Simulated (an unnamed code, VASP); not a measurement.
# Cross-check of Al2O3 (Corundum) between VASP and the unnamed code

Wanted: the spread between two codes on one cell, functional and k mesh. The cell is taken from a series of runs on this material, whose earlier steps may have relaxed, scaled, displaced or heated it; both programs get it as it stands.

Calculated with the unnamed code; plane waves, with VASP 6.6.1 beside it; PBEsol.

### 1. The starting structure

Symmetry: R-3c, No. 167, trigonal system. The conventional cell has a = 4.760 Å, b = 4.760 Å, c = 12.996 Å, α = 90.00°, β = 90.00°, γ = 120.00°. Nearest to Al lie 6 O at 1.85 to 1.97 Å. Nearest to O lie 4 Al at 1.85 to 1.97 Å. Farther neighbours and most contacts between anions are not listed.

Coordinates:

```xyz
10
Lattice="2.3803 1.3742 4.3319 -2.3803 1.3742 4.3319 0.0000 -2.7485 4.3319" Properties=species:S:1:pos:R:3 pbc="T T T"
Al    0.0000    0.0000   11.0743
Al    0.0000    0.0000    8.4191
Al    0.0000    0.0000    1.9213
Al    0.0000    0.0000    4.5765
O    -1.6503   -0.1099    5.4148
O     0.7300    1.4841    5.4148
O     0.9203   -1.3742    5.4148
O     1.6503    0.1099    7.5808
O    -0.7300   -1.4841    7.5808
O    -0.9203    1.3742    7.5808
```

### 2. VASP: dielectric response, PBEsol

The response to a field tests empty states and converges slowly with the mesh.

Lines of VASP's logs that name or quote its potential files are left out.

INCAR reads:

```
SYSTEM = Al2O3
PREC = Accurate
ENCUT = 520
EDIFF = 1E-08
NELM = 120
ISMEAR = 0
SIGMA = 0.01
LREAL = .FALSE.
ALGO = Normal
GGA = PS
NBANDS = 34
LORBIT = 11
LWAVE = .FALSE.
LCHARG = .FALSE.
ISIF = 2
LEPSILON = .TRUE.
LASPH = .TRUE.
GGA_COMPAT = .FALSE.
EFERMI = MIDGAP
KPAR = 2
```

POSCAR reads:

```
Al2O3
1.0
    2.3802500000      1.3742379782      4.3318666667
   -2.3802500000      1.3742379782      4.3318666667
    0.0000000000     -2.7484759565      4.3318666667
Al O
4 6
Direct
    0.8521600000      0.8521600000      0.8521600000
    0.6478400000      0.6478400000      0.6478400000
    0.1478400000      0.1478400000      0.1478400000
    0.3521600000      0.3521600000      0.3521600000
    0.0566800000      0.7500000000      0.4433200000
    0.7500000000      0.4433200000      0.0566800000
    0.4433200000      0.0566800000      0.7500000000
    0.9433200000      0.2500000000      0.5566800000
    0.2500000000      0.5566800000      0.9433200000
    0.5566800000      0.9433200000      0.2500000000
```

KPOINTS reads:

```
Automatic mesh
0
Gamma
3 3 3
0 0 0
```

The projector-augmented-wave data sets are Al and O (PBE family, release 64).

Started as:

```console
> mpirun -np 2 vasp_std
```

Numbers of over 12 decimals in the logs are rounded to 6 here.

Output:

```text
[banner, memory and clock lines left out]
running    2 mpi-ranks, on    1 nodes
 distrk:  each k-point on    1 cores,    2 groups
 distr:  one band on    1 cores,    1 groups

 POSCAR found type information on POSCAR AlO
 POSCAR found :  2 types and      10 ions
|                                                                             |
|               ----> ADVICE to this user running VASP <----                  |
|                                                                             |
|     You enforced a specific xc type in the INCAR file but a different       |
|     [... a line on the potential file left out ...]
|     I HOPE YOU KNOW WHAT YOU ARE DOING!                                     |
|                                                                             |

 LDA part: xc-table for (Slater+PW92), standard interpolation
 POSCAR, INCAR and KPOINTS ok, starting setup
 FFT: planning ... GRIDC
 FFT: planning ... GRID_SOFT
 FFT: planning ... GRID
 WAVECAR not read
 entering main loop
       N       E                     dE             d eps       ncg     rms          rms(c)
DAV:   1     0.228242129163E+03    0.22824E+03   -0.25745E+04   408   0.135E+03
DAV:   2    -0.734609710200E+02   -0.30170E+03   -0.29045E+03   518   0.291E+02
DAV:   3    -0.858231922926E+02   -0.12362E+02   -0.12324E+02   528   0.615E+01
DAV:   4    -0.859181561750E+02   -0.94964E-01   -0.94905E-01   512   0.621E+00
DAV:   5    -0.859193528867E+02   -0.11967E-02   -0.11965E-02   518   0.690E-01    0.165E+01
DAV:   6    -0.787303275245E+02    0.71890E+01   -0.25994E+01   502   0.271E+01    0.602E+00
DAV:   7    -0.786854061750E+02    0.44921E-01   -0.67889E-01   502   0.422E+00    0.322E+00
DAV:   8    -0.786562791797E+02    0.29127E-01   -0.68079E-02   504   0.209E+00    0.624E-01
DAV:   9    -0.786558263471E+02    0.45283E-03   -0.14728E-02   528   0.642E-01    0.324E-01
DAV:  10    -0.786561151336E+02   -0.28879E-03   -0.44086E-04   472   0.129E-01    0.606E-02
DAV:  11    -0.786560851489E+02    0.29985E-04   -0.23255E-04   504   0.859E-02    0.239E-02
DAV:  12    -0.786560860581E+02   -0.90924E-06   -0.11738E-05   488   0.209E-02    0.555E-03
DAV:  13    -0.786560853961E+02    0.66205E-06   -0.29305E-06   488   0.946E-03    0.990E-04
DAV:  14    -0.786560852893E+02    0.10678E-06   -0.85873E-08   488   0.184E-03    0.465E-04
DAV:  15    -0.786560853340E+02   -0.44672E-07   -0.28870E-09   360   0.369E-04    0.305E-04
DAV:  16    -0.786560853583E+02   -0.24292E-07   -0.32845E-10   280   0.124E-04    0.684E-05
DAV:  17    -0.786560853581E+02    0.20282E-09   -0.53472E-10   250   0.127E-04
   1 F= -.78656085E+02 E0= -.78656085E+02  d E =0.000000E+00
 Linear response reoptimize wavefunctions to high precision
DAV:   1    -0.786560853585E+02   -0.43156E-09   -0.32989E-11   258   0.319E-05
DAV:   2    -0.786560853585E+02   -0.45020E-10   -0.16196E-11   250   0.105E-05
 Linear response G [H, r] |phi>, progress :
  Direction:   1
       N       E                     dE             d eps       ncg     rms
RMM:   1    -0.196768245772E+03   -0.19677E+03    0.13429E+02   935   0.925E+01
RMM:   2    -0.171619074036E+03    0.25149E+02   -0.10295E+01   705   0.179E+01
RMM:   3    -0.171663500539E+03   -0.44427E-01   -0.12552E-01   736   0.190E+00
RMM:   4    -0.171665398851E+03   -0.18983E-02   -0.31378E-03   767   0.278E-01
RMM:   5    -0.171665432867E+03   -0.34016E-04   -0.53302E-04   767   0.588E-02
RMM:   6    -0.171665435480E+03   -0.26133E-05   -0.48390E-04   774   0.283E-02
RMM:   7    -0.171665435587E+03   -0.10658E-06   -0.48296E-04   776   0.240E-02
RMM:   8    -0.171665435606E+03   -0.19155E-07   -0.48506E-04   772   0.235E-02
RMM:   9    -0.171665436118E+03   -0.51193E-06   -0.52206E-04   677   0.234E-02
RMM:  10    -0.171665436518E+03   -0.39991E-06   -0.78805E-04   644   0.234E-02
 Linear response G [H, r] |phi>, progress :
  Direction:   2
       N       E                     dE             d eps       ncg     rms
RMM:   1    -0.200082739891E+03   -0.20008E+03    0.12474E+02   937   0.931E+01
RMM:   2    -0.173600856619E+03    0.26482E+02   -0.10436E+01   705   0.182E+01
RMM:   3    -0.173656868501E+03   -0.56012E-01   -0.12387E-01   732   0.191E+00
RMM:   4    -0.173658943747E+03   -0.20752E-02   -0.28418E-03   759   0.279E-01
RMM:   5    -0.173658983276E+03   -0.39529E-04   -0.34245E-04   766   0.552E-02
RMM:   6    -0.173658985403E+03   -0.21272E-05   -0.29051E-04   777   0.246E-02
RMM:   7    -0.173658985182E+03    0.22083E-06   -0.28224E-04   776   0.203E-02
RMM:   8    -0.173658985500E+03   -0.31768E-06   -0.26396E-04   767   0.197E-02
RMM:   9    -0.173658986173E+03   -0.67288E-06   -0.29790E-04   676   0.197E-02
RMM:  10    -0.173658985253E+03    0.92003E-06   -0.63552E-04   635   0.196E-02
 Linear response G [H, r] |phi>, progress :
  Direction:   3
       N       E                     dE             d eps       ncg     rms
RMM:   1    -0.197050356180E+03   -0.19705E+03    0.11876E+02   895   0.925E+01
RMM:   2    -0.172575217482E+03    0.24475E+02   -0.96245E+00   706   0.172E+01
RMM:   3    -0.172623961319E+03   -0.48744E-01   -0.11109E-01   717   0.181E+00
RMM:   4    -0.172625610220E+03   -0.16489E-02   -0.24662E-03   743   0.257E-01
RMM:   5    -0.172625638342E+03   -0.28122E-04   -0.24315E-04   754   0.517E-02
[...]
RMM:   9    -0.548797685350E+00    0.94679E-10   -0.91801E-07   508   0.120E-03
 change of polarisation eV/A/(eV/A) component  1 :     1.098    -0.007    -0.025
 dielectric tensor                  component  1 :     3.336    -0.015    -0.053
 Linear response to external field (no local field effect), progress :
  Direction:   2
       N       E                     dE             d eps       ncg     rms          rms(c)
RMM:   1    -0.569595054363E+00   -0.56960E+00   -0.15592E+00   761   0.285E+00
RMM:   2    -0.569750029884E+00   -0.15498E-03   -0.99337E-03   650   0.429E-01
RMM:   3    -0.569888962177E+00   -0.13893E-03   -0.14170E-04   711   0.500E-02
RMM:   4    -0.569891813619E+00   -0.28514E-05   -0.42436E-06   748   0.764E-03
RMM:   5    -0.569891879161E+00   -0.65542E-07   -0.91558E-07   747   0.202E-03
RMM:   6    -0.569891881594E+00   -0.24335E-08   -0.81988E-07   681   0.117E-03
RMM:   7    -0.569891881328E+00    0.26618E-09   -0.81349E-07   566   0.106E-03
RMM:   8    -0.569891881501E+00   -0.17284E-09   -0.81774E-07   515   0.105E-03
RMM:   9    -0.569891881498E+00    0.24217E-11   -0.81558E-07   506   0.105E-03
RMM:  10    -0.569891881448E+00    0.50065E-10   -0.83880E-07   508   0.105E-03
 change of polarisation eV/A/(eV/A) component  2 :    -0.007     1.140    -0.065
 dielectric tensor                  component  2 :    -0.015     3.426    -0.139
 Linear response to external field (no local field effect), progress :
  Direction:   3
       N       E                     dE             d eps       ncg     rms          rms(c)
RMM:   1    -0.548813798346E+00   -0.54881E+00   -0.14805E+00   756   0.279E+00
RMM:   2    -0.548741304347E+00    0.72494E-04   -0.89260E-03   686   0.403E-01
RMM:   3    -0.548878563607E+00   -0.13726E-03   -0.13654E-04   735   0.478E-02
RMM:   4    -0.548881473577E+00   -0.29100E-05   -0.45499E-06   752   0.721E-03
RMM:   5    -0.548881547918E+00   -0.74341E-07   -0.11128E-06   743   0.192E-03
RMM:   6    -0.548881551282E+00   -0.33636E-08   -0.10301E-06   666   0.111E-03
RMM:   7    -0.548881550926E+00    0.35609E-09   -0.10198E-06   536   0.101E-03
RMM:   8    -0.548881550915E+00    0.11215E-10   -0.10082E-06   507   0.100E-03
RMM:   9    -0.548881550853E+00    0.61192E-10   -0.10222E-06   500   0.100E-03
RMM:  10    -0.548881550571E+00    0.28274E-09   -0.99424E-07   495   0.100E-03
 change of polarisation eV/A/(eV/A) component  3 :    -0.025    -0.065     1.098
 dielectric tensor                  component  3 :    -0.053    -0.139     3.336
 Linear response to external field, progress :
  Direction:   1
       N       E                     dE             d eps       ncg     rms          rms(c)
RMM:   1    -0.558787049997E+00   -0.55879E+00   -0.15162E+00  1269   0.284E+00
RMM:   2    -0.559206208363E+00   -0.41916E-03   -0.94991E-03  1122   0.425E-01    0.120E+00
RMM:   3    -0.550027652568E+00    0.91786E-02   -0.90149E-03  1147   0.479E-01    0.714E-01
RMM:   4    -0.573639746075E+00   -0.23612E-01   -0.11369E-02  1222   0.570E-01    0.936E-02
RMM:   5    -0.578136536101E+00   -0.44968E-02   -0.20986E-04  1248   0.780E-02    0.398E-02
RMM:   6    -0.579334376095E+00   -0.11978E-02   -0.63512E-05  1223   0.424E-02    0.643E-03
RMM:   7    -0.579593172411E+00   -0.25880E-03   -0.37538E-06  1288   0.996E-03    0.360E-03
RMM:   8    -0.579653197015E+00   -0.60025E-04   -0.71397E-07  1289   0.347E-03    0.376E-04
RMM:   9    -0.579647921381E+00    0.52756E-05   -0.62662E-07  1298   0.140E-03    0.149E-04
RMM:  10    -0.579649247552E+00   -0.13262E-05   -0.14306E-06  1216   0.113E-03    0.338E-05
RMM:  11    -0.579649161408E+00    0.86144E-07   -0.65170E-06  1017   0.104E-03    0.850E-06
 change of polarisation eV/A/(eV/A) component  1 :     1.074    -0.014    -0.046
 dielectric tensor                  component  1 :     3.285    -0.031    -0.097
 Linear response to external field, progress :
  Direction:   2
       N       E                     dE             d eps       ncg     rms          rms(c)
RMM:   1    -0.558798953475E+00   -0.55880E+00   -0.15164E+00  1274   0.284E+00
RMM:   2    -0.559204518329E+00   -0.40556E-03   -0.95311E-03  1118   0.422E-01    0.120E+00
RMM:   3    -0.550027811915E+00    0.91767E-02   -0.90341E-03  1147   0.479E-01    0.714E-01
RMM:   4    -0.573634009974E+00   -0.23606E-01   -0.11354E-02  1207   0.570E-01    0.936E-02
RMM:   5    -0.578134979443E+00   -0.45010E-02   -0.21579E-04  1249   0.793E-02    0.398E-02
RMM:   6    -0.579332735978E+00   -0.11978E-02   -0.64646E-05  1213   0.424E-02    0.643E-03
RMM:   7    -0.579594738690E+00   -0.26200E-03   -0.35117E-06  1287   0.998E-03    0.359E-03
RMM:   8    -0.579652676196E+00   -0.57938E-04   -0.10893E-06  1288   0.349E-03    0.375E-04
RMM:   9    -0.579647398649E+00    0.52775E-05   -0.84002E-07  1294   0.142E-03    0.149E-04
RMM:  10    -0.579648800394E+00   -0.14017E-05   -0.62976E-07  1217   0.115E-03    0.334E-05
RMM:  11    -0.579648758167E+00    0.42226E-07    0.42135E-07  1035   0.106E-03    0.926E-06
 change of polarisation eV/A/(eV/A) component  2 :    -0.014     1.074    -0.000
 dielectric tensor                  component  2 :    -0.031     3.285    -0.000
 Linear response to external field, progress :
  Direction:   3
       N       E                     dE             d eps       ncg     rms          rms(c)
RMM:   1    -0.548813798346E+00   -0.54881E+00   -0.14805E+00   756   0.279E+00
RMM:   2    -0.548741304347E+00    0.72494E-04   -0.89260E-03   686   0.403E-01    0.119E+00
RMM:   3    -0.540865516825E+00    0.78758E-02   -0.70502E-03   697   0.438E-01    0.709E-01
RMM:   4    -0.567335515476E+00   -0.26470E-01   -0.12395E-02   735   0.588E-01    0.692E-02
RMM:   5    -0.569696961806E+00   -0.23614E-02   -0.17449E-04   725   0.752E-02    0.106E-02
RMM:   6    -0.569961220479E+00   -0.26426E-03   -0.38422E-06   760   0.110E-02    0.457E-03
RMM:   7    -0.570096773546E+00   -0.13555E-03   -0.13549E-06   750   0.490E-03    0.582E-04
RMM:   8    -0.570109708704E+00   -0.12935E-04   -0.86042E-07   762   0.135E-03    0.233E-04
RMM:   9    -0.570109140792E+00    0.56791E-06   -0.82264E-07   736   0.109E-03    0.326E-05
RMM:  10    -0.570108833220E+00    0.30757E-06   -0.81913E-07   582   0.953E-04    0.144E-05
RMM:  11    -0.570108940713E+00   -0.10749E-06   -0.67042E-07   518   0.942E-04    0.458E-06
 change of polarisation eV/A/(eV/A) component  3 :    -0.025    -0.065     1.057
 dielectric tensor                  component  3 :    -0.053    -0.139     3.249
 Born effective charges drift removed
```

OUTCAR, selected parts (step 2):

```text
ion  position               nearest neighbor table
   1  0.852  0.852  0.852-   8 1.85   9 1.85  10 1.85   6 1.97   7 1.97   5 1.97   2 2.66   3 2.79
                             3 2.79   3 2.79   2 3.22   2 3.22   2 3.22
   2  0.648  0.648  0.648-   9 1.85   8 1.85  10 1.85   5 1.97   7 1.97   6 1.97   1 2.66   4 2.79
                             4 2.79   4 2.79   1 3.22   1 3.22   1 3.22
   3  0.148  0.148  0.148-   5 1.85   6 1.85   7 1.85   9 1.97  10 1.97   8 1.97   4 2.66   1 2.79
                             1 2.79   1 2.79   4 3.22   4 3.22   4 3.22
   4  0.352  0.352  0.352-   6 1.85   5 1.85   7 1.85   8 1.97  10 1.97   9 1.97   3 2.66   2 2.79
                             2 2.79   2 2.79   3 3.22   3 3.22   3 3.22
   5  0.057  0.750  0.443-   3 1.85   4 1.85   2 1.97   1 1.97
   6  0.750  0.443  0.057-   4 1.85   3 1.85   1 1.97   2 1.97
   7  0.443  0.057  0.750-   3 1.85   4 1.85   1 1.97   2 1.97
   8  0.943  0.250  0.557-   1 1.85   2 1.85   4 1.97   3 1.97
   9  0.250  0.557  0.943-   2 1.85   1 1.85   3 1.97   4 1.97
  10  0.557  0.943  0.250-   1 1.85   2 1.85   3 1.97   4 1.97

  LATTYP: Found a trigonal (rhomboedric) cell.
 ALAT       =     5.1302230849
 COS(alpha) =     0.5694707703

 Subroutine GETGRP returns: Found 12 space group operations
 (whereof  6 operations were pure point group operations)

The static configuration has the point symmetry S_6 .
 The point group associated with its full space group is D_3d.

 Found      6 irreducible k-points:

   k-points           NKPTS =      6   k-points in BZ     NKDIM =      6   number of bands    NBANDS=     34

   dimension x,y,z NGX =    40 NGY =   40 NGZ =   40
   dimension x,y,z NGXF=    80 NGYF=   80 NGZF=   80

   ENCUT  =  520.0 eV  38.22 Ry    6.18 a.u.   9.54  9.54  9.54*2*pi/ulx,y,z

   NELECT =      48.0000    total number of electrons

 k-points in reciprocal lattice and weights: Automatic mesh
   0.00000000  0.00000000  0.00000000       0.037
   0.33333333 -0.00000000 -0.00000000       0.222
   0.33333333  0.33333333 -0.00000000       0.222
  -0.33333333  0.33333333  0.00000000       0.222
   0.33333333  0.33333333  0.33333333       0.074
  -0.33333333  0.33333333  0.33333333       0.222

 average (electrostatic) potential at core
       1 -71.1135       2 -71.1135       3 -71.1135       4 -71.1135       5 -67.0208
       6 -67.0208       7 -67.0208       8 -67.0208       9 -67.0208      10 -67.0208

  Total        1.0758735      1.0758735      0.6901075      0.0000000     -0.0000000      0.0000000
  in kB       20.2750032     20.2750032     13.0051827      0.0000000     -0.0000000      0.0000000
  external PRESSURE =      17.8517297 kB  Pullay stress =       0.0000000 kB

  energy-cutoff  :      520.00
  volume of cell :       85.02
      direct lattice vectors                 reciprocal lattice vectors
     2.380250000  1.374237978  4.331866667     0.210061968  0.121279334  0.076949121
    -2.380250000  1.374237978  4.331866667    -0.210061968  0.121279334  0.076949121
     0.000000000 -2.748475957  4.331866667     0.000000000 -0.242558668  0.076949121

 POSITION                                       TOTAL-FORCE (eV/Angst)
 -----------------------------------------------------------------------------------
      0.00000     -0.00000     11.07433         0.000000      0.000000     -0.049970
      0.00000     -0.00000      8.41907         0.000000     -0.000000      0.049970
      0.00000     -0.00000      1.92127         0.000000     -0.000000      0.049970
      0.00000     -0.00000      4.57653         0.000000      0.000000     -0.049970
     -1.65027     -0.10988      5.41483        -0.043203     -0.074830      0.000000
      0.72998      1.48412      5.41483        -0.043203      0.074830      0.000000
      0.92030     -1.37424      5.41483         0.086407     -0.000000     -0.000000
      1.65027      0.10988      7.58077         0.043203      0.074830      0.000000
     -0.72998     -1.48412      7.58077         0.043203     -0.074830      0.000000
     -0.92030      1.37424      7.58077        -0.086407     -0.000000     -0.000000
 -----------------------------------------------------------------------------------
    total drift:                               -0.000000      0.000000     -0.000000

 MACROSCOPIC STATIC DIELECTRIC TENSOR (including local field effects in DFT)
 ------------------------------------------------------
           3.285219     0.000000    -0.000000
           0.000000     3.285219    -0.000000
          -0.000000    -0.000000     3.248874
 ------------------------------------------------------

 PIEZOELECTRIC TENSOR (including local field effects)  for field in x, y, z        (C/m^2)
          XX          YY          ZZ          XY          YZ          ZX
  --------------------------------------------------------------------------------
  x     0.00000     0.00000     0.00000     0.00000     0.00000     0.00000
  y     0.00000     0.00000     0.00000     0.00000     0.00000     0.00000
  z     0.00000     0.00000     0.00000     0.00000     0.00000     0.00000

 BORN EFFECTIVE CHARGES (including local field effects) (in |e|, cummulative output)
 ---------------------------------------------------------------------------------
 ion    1
    1     2.95754     0.03116    -0.00000
    2    -0.03116     2.95754    -0.00000
    3     0.00000    -0.00000     2.92796
 ion    2
    1     2.95754    -0.03116    -0.00000
    2     0.03116     2.95754    -0.00000
    3     0.00000    -0.00000     2.92796
 ion    3
    1     2.95754     0.03116     0.00000
    2    -0.03116     2.95754    -0.00000
    3     0.00000    -0.00000     2.92796
 ion    4
    1     2.95754    -0.03116     0.00000
    2     0.03116     2.95754    -0.00000
    3     0.00000    -0.00000     2.92796
 ion    5
    1    -1.92234    -0.08549     0.22238
    2    -0.08549    -2.02105    -0.12839
    3     0.30441    -0.17575    -1.95197
 ion    6
    1    -1.92234     0.08549    -0.22238
    2     0.08549    -2.02105    -0.12839
    3    -0.30441    -0.17575    -1.95197
 ion    7
    1    -2.07041     0.00000     0.00000
    2     0.00000    -1.87298     0.25679
    3     0.00000     0.35150    -1.95197
 ion    8
    1    -1.92234    -0.08549     0.22238
    2    -0.08549    -2.02105    -0.12839
    3     0.30441    -0.17575    -1.95197
 ion    9
    1    -1.92234     0.08549    -0.22238
    2     0.08549    -2.02105    -0.12839
    3    -0.30441    -0.17575    -1.95197
 ion   10
    1    -2.07041     0.00000    -0.00000
    2     0.00000    -1.87298     0.25679
    3     0.00000     0.35150    -1.95197
```

(Part 1 of 2 ends here.)

[Lines on the potential files, build, host, timing and source positions are cut from VASP's logs without a mark.]

[Logs are printed without paths, hosts, clocks, repeated set-up lines and the standing remarks that a program may print on its own settings, such as how far it seeks lower states.]

[Hosts, paths, dates, database ids (printed as entryN), source tags and the programs' standing remarks are cut or masked in the printed files.]

[VASP runs that did not converge can be left out without a line of their own.]
